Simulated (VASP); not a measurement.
# Sr3Mg (Pm-3m) in VASP: notebook, part 2 of 2

VASP 6.6.1. Earlier steps stand in the parts before.

### Step 4. Single point, PBEsol (Ca replaced by Be, lengths x 0.937, strained and moved within the space group)

INCAR

```
PREC = Accurate
ENCUT = 520
EDIFF = 1E-7
ISMEAR = 0
SIGMA = 0.1
LREAL = False
LASPH = True
NELM = 100
ALGO = Fast
ISIF = 2
LWAVE = False
LCHARG = True
GGA = PS
LELF = True
LVHAR = True
NBANDS = 24
```

KPOINTS

```
regular mesh
0
Gamma
  8 8 8
```

POSCAR

```
Sr3Be
1.0
    5.5941231326      0.0000000000      0.0000000000
    0.0000000000      5.5941231326      0.0000000000
    0.0000000000      0.0000000000      5.5941231326
Sr Be
3 1
Direct
    0.0000000000      0.5000000000      0.5000000000
    0.5000000000      0.0000000000      0.5000000000
    0.5000000000      0.5000000000      0.0000000000
    0.0000000000      0.0000000000      0.0000000000
```

Potentials or basis: VASP PAW PBE potentials, release 64 (Sr_sv, Be).

On the command line:

```bash
> cat potpaw_PBE.64/Sr_sv/POTCAR potpaw_PBE.64/Be/POTCAR > POTCAR
> mpirun -np 1 vasp_std > vasp.out
```

OUTCAR:

```text
PREC = Accurate
   ENCUT = 520
   EDIFF = 1E-7
   ISMEAR = 0
   LREAL = False
   LASPH = True
   NELM = 100
   ISIF = 2
   GGA = PS

 ion  position               nearest neighbor table
   1  0.000  0.500  0.500-   2 3.96   3 3.96   3 3.96   2 3.96   2 3.96   3 3.96   3 3.96   2 3.96

   2  0.500  0.000  0.500-   1 3.96   3 3.96   3 3.96   1 3.96   3 3.96   3 3.96   1 3.96   1 3.96

   3  0.500  0.500  0.000-   1 3.96   2 3.96   1 3.96   2 3.96   2 3.96   2 3.96   1 3.96   1 3.96

   4  0.000  0.000  0.000-

  LATTYP: Found a simple cubic cell.
 ALAT       =     5.5941231326

  Lattice vectors:

 A1 = (   5.5941231326,   0.0000000000,   0.0000000000)
 A2 = (   0.0000000000,   5.5941231326,   0.0000000000)
 A3 = (   0.0000000000,   0.0000000000,   5.5941231326)

Analysis of symmetry for initial positions (statically):
=====================================================================
 Subroutine PRICEL returns:
 Original cell was already a primitive cell.

 Routine SETGRP: Setting up the symmetry group for a
 simple cubic supercell.

 Subroutine GETGRP returns: Found 48 space group operations
 (whereof 48 operations were pure point group operations)
 out of a pool of 48 trial point group operations.

The static configuration has the point symmetry O_h .

Analysis of symmetry for dynamics (positions and initial velocities):
=====================================================================
 Subroutine PRICEL returns:
 Original cell was already a primitive cell.

 Routine SETGRP: Setting up the symmetry group for a
 simple cubic supercell.

 Subroutine GETGRP returns: Found 48 space group operations
 (whereof 48 operations were pure point group operations)
 out of a pool of 48 trial point group operations.

The dynamic configuration has the point symmetry O_h .

 Subroutine INISYM returns: Found 48 space group operations
 (whereof 48 operations are pure point group operations),
 and found     1 'primitive' translations

----------------------------------------------------------------------------------------

                                     Primitive cell

  volume of cell :     175.0637

  direct lattice vectors                    reciprocal lattice vectors
     5.594123133  0.000000000  0.000000000     0.178759026  0.000000000  0.000000000
     0.000000000  5.594123133  0.000000000     0.000000000  0.178759026  0.000000000
     0.000000000  0.000000000  5.594123133     0.000000000  0.000000000  0.178759026

  length of vectors
     5.594123133  5.594123133  5.594123133     0.178759026  0.178759026  0.178759026

  position of ions in fractional coordinates (direct lattice)
     0.000000000  0.500000000  0.500000000
     0.500000000  0.000000000  0.500000000
     0.500000000  0.500000000  0.000000000
     0.000000000  0.000000000  0.000000000

  ion indices of the primitive-cell ions
   primitive index   ion index
                 1           1
                 2           2
                 3           3
                 4           4

----------------------------------------------------------------------------------------

[... 23 lines left out ...]

 Following reciprocal coordinates:
            Coordinates               Weight
  0.000000  0.000000  0.000000      1.000000
  0.125000  0.000000  0.000000      6.000000
  0.250000  0.000000  0.000000      6.000000
  0.375000  0.000000  0.000000      6.000000
  0.500000  0.000000  0.000000      3.000000
  0.125000  0.125000  0.000000     12.000000
[... 16 lines left out ...]
  0.375000  0.375000  0.125000     24.000000
  0.500000  0.375000  0.125000     24.000000
 [... further k-points ...]
   k-points           NKPTS =     35   k-points in BZ     NKDIM =     35   number of bands    NBANDS=     24
   number of dos      NEDOS =    301   number of ions     NIONS =      4
   total plane-waves  NPLWV =  74088
   dimension x,y,z NGX =    42 NGY =   42 NGZ =   42
   dimension x,y,z NGXF=    84 NGYF=   84 NGZF=   84
   ions per type =               3   1
   NGX,Y,Z   is equivalent  to a cutoff of  12.48, 12.48, 12.48 a.u.
   NGXF,Y,Z  is equivalent  to a cutoff of  24.96, 24.96, 24.96 a.u.
 SYSTEM =  unknown system
   PREC   = accura    normal or accurate (medium, high low for compatibility)
   ISTART =      0    job   : 0-new  1-cont  2-samecut
   ICHARG =      2    charge: 1-file 2-atom 10-const
   ISPIN  =      1    spin polarized calculation?
   LNONCOLLINEAR =      F non collinear calculations
   LSORBIT =      F    spin-orbit coupling
   LASPH  =      T    aspherical Exc in radial PAW
   ENCUT  =  520.0 eV  38.22 Ry    6.18 a.u.  10.40 10.40 10.40*2*pi/ulx,y,z
   NELM   =    100;   NELMIN=  2; NELMDL= -5     # of ELM steps
   EDIFF  = 0.1E-06   stopping-criterion for ELM
   LREAL  =      F    real-space projection
   EDIFFG = 0.1E-05   stopping-criterion for IOM
   NSW    =      0    number of steps for IOM
   IBRION =     -1    ionic relax: 0-MD 1-quasi-New 2-CG
   NFREE  =      0    steps in history (QN), initial steepest desc. (CG)
   ISIF   =      2    stress and relaxation
   ISYM   =      2    0-nonsym 1-usesym 2-fastsym
   POTIM  = 0.5000    time-step for ionic-motion
   TEBEG  =    0.0;   TEEND  =   0.0 temperature during run
   PSTRESS=    0.0 pullay stress
   NELECT =      32.0000    total number of electrons
   NUPDOWN=      -1.0000    fix difference up-down
   EMIN   =  10.00;   EMAX   =-10.00  energy-range for DOS
   EFERMI =   0.00;   METHOD = LEGACY
   ISMEAR =     0;   SIGMA  =   0.10  broadening in eV -4-tet -1-fermi 0-gaus
   EFERMI_NEDOS =   21; number of points for ismear=-14 and -15
   IALGO  =     68    algorithm
   IMIX   =      4    mixing-type and parameters
     AMIX     =   0.40;   BMIX     =  1.00
     AMIX_MAG =   1.60;   BMIX_MAG =  1.00
  volume/ion in A,a.u.               =      43.77       295.35
  Fermi-wavevector in a.u.,A,eV,Ry     =   0.929094  1.755732 11.744752  0.863215
  Thomas-Fermi vector in A             =   2.055340
   LORBIT       =      0    0 simple, 1 ext, 2 COOP (PROOUT), +10 PAW based schemes
   GGA     = PS    functional components
   LHFCALC =     F    Hartree Fock is set to
   AEXX    =    0.0000 exact exchange contribution
   IVDW    =     0    specifies the selected vdW correction
   LEPSILON=     F    determine dielectric tensor
   LRPA    =     F    only Hartree local field effects (RPA)
 non-spin polarized calculation
 RMM-DIIS sequential band-by-band and
 Gauss-broadening in eV      SIGMA  =   0.10
  energy-cutoff  :      520.00
  volume of cell :      175.06
 maximum number of plane-waves:      4737
 NGX is ok and might be reduce to    42
   NGX = 21   NGY = 21   NGZ = 21

 number of electron      32.0000000 magnetization

 Free energy of the ion-electron system (eV)
  ---------------------------------------------------
  ext. energy  EPLUGINS =         0.00000000
  ---------------------------------------------------
  free energy    TOTEN  =        -7.35064296 eV

  energy without entropy =       -7.30900442  energy(sigma->0) =       -7.32982369

 E-fermi :   1.4477     XC(G=0):  -7.6607

 val. band max:        1.4347329630   @ k =   0.3750   0.1250   0.1250
 cond. band min:       1.4542924152   @ k =   0.5000   0.5000   0.2500
 fundamental gap:      0.0195594521
 Fermi energy:         1.4476745987

 k-point     1 :       0.0000    0.0000    0.0000
  band No.  band energies     occupation
      1     -34.8955      2.00000
      2     -34.8566      2.00000
      3     -34.8566      2.00000
      4     -17.0294      2.00000
      5     -17.0294      2.00000
      6     -17.0294      2.00000
[... 637 lines left out ...]
     23       4.1623      0.00000
     24       4.3588      0.00000

 [... further k-points ...]

------------------------ aborting loop because EDIFF is reached ----------------------------------------

  FORCE on cell =-STRESS in cart. coord.  units (eV):
  Direction    XX          YY          ZZ          XY          YZ          ZX
  --------------------------------------------------------------------------------------
  -------------------------------------------------------------------------------------
  Total       -2.2635238     -2.2635238     -2.2635238      0.0000000      0.0000000     -0.0000000
  in kB      -20.7156990    -20.7156990    -20.7156990      0.0000000      0.0000000     -0.0000000
  external PRESSURE =     -20.7156990 kB  Pullay stress =       0.0000000 kB

 VOLUME and BASIS-vectors are now :
 -----------------------------------------------------------------------------
  energy-cutoff  :      520.00
  volume of cell :      175.06
      direct lattice vectors                 reciprocal lattice vectors
     5.594123133  0.000000000  0.000000000     0.178759026  0.000000000  0.000000000
     0.000000000  5.594123133  0.000000000     0.000000000  0.178759026  0.000000000
     0.000000000  0.000000000  5.594123133     0.000000000  0.000000000  0.178759026

 POSITION                                       TOTAL-FORCE (eV/Angst)
 -----------------------------------------------------------------------------------
      0.00000      2.79706      2.79706         0.000000      0.000000      0.000000
      2.79706      0.00000      2.79706         0.000000      0.000000      0.000000
      2.79706      2.79706      0.00000         0.000000      0.000000      0.000000
      0.00000      0.00000      0.00000         0.000000      0.000000      0.000000
 -----------------------------------------------------------------------------------
    total drift:                                0.000000     -0.000000     -0.000000

  FREE ENERGIE OF THE ION-ELECTRON SYSTEM (eV)
  ---------------------------------------------------
  free  energy   TOTEN  =        -7.3506429583 eV

  energy  without entropy=       -7.3090044165  energy(sigma->0) =       -7.32982369
```

Run time: 2.2 min. Hardware: 1 thread of Intel Xeon 6975P-C (Granite Rapids), shared host; peak memory 0.33 GiB.

What came out:

```yaml
Free_energy: -7.3506 eV
Pressure: -2.1 GPa
Band_gap_on_the_k_mesh: none (metal or under the smearing width)
```

Caveat: the PAW data sets were made with another functional, which shifts forces and pressure a little.

### Step 5. Summary

| potentials or basis | cell | further INCAR settings | gap on the mesh (eV) | pressure (GPa) |
| --- | --- | --- | --- | --- |
| VASP PAW PBE potentials, release 64 (Sr_sv, Mg) | Ca replaced by Mg, lengths x 0.972, strained and moved within the space group | ALGO = Fast; EDIFF = 1e-06; NBANDS = 24 | none | -2.4 |
| VASP PAW PBE potentials, release 64 (Sr_sv, Ca_sv) | strained and moved within the space group | ALGO = Fast; EDIFF = 1e-06; NBANDS = 28 | none | 0.0 |
| VASP PAW PBE potentials, release 64 (Sr_sv, Be) | Ca replaced by Be, lengths x 0.937, strained and moved within the space group | ALGO = Fast; EDIFF = 1e-07; NBANDS = 24 | none | -2.1 |

Alike in all rows: task single point; level PBEsol; no spin polarisation; k mesh 8 × 8 × 8; cutoff (eV) 520; smearing gaussian 0.1 eV.

Caveats: the PAW data sets were made with another functional, which shifts forces and pressure a little.

Total energies depend on the potentials used, so only differences within one code and one set of settings carry meaning.
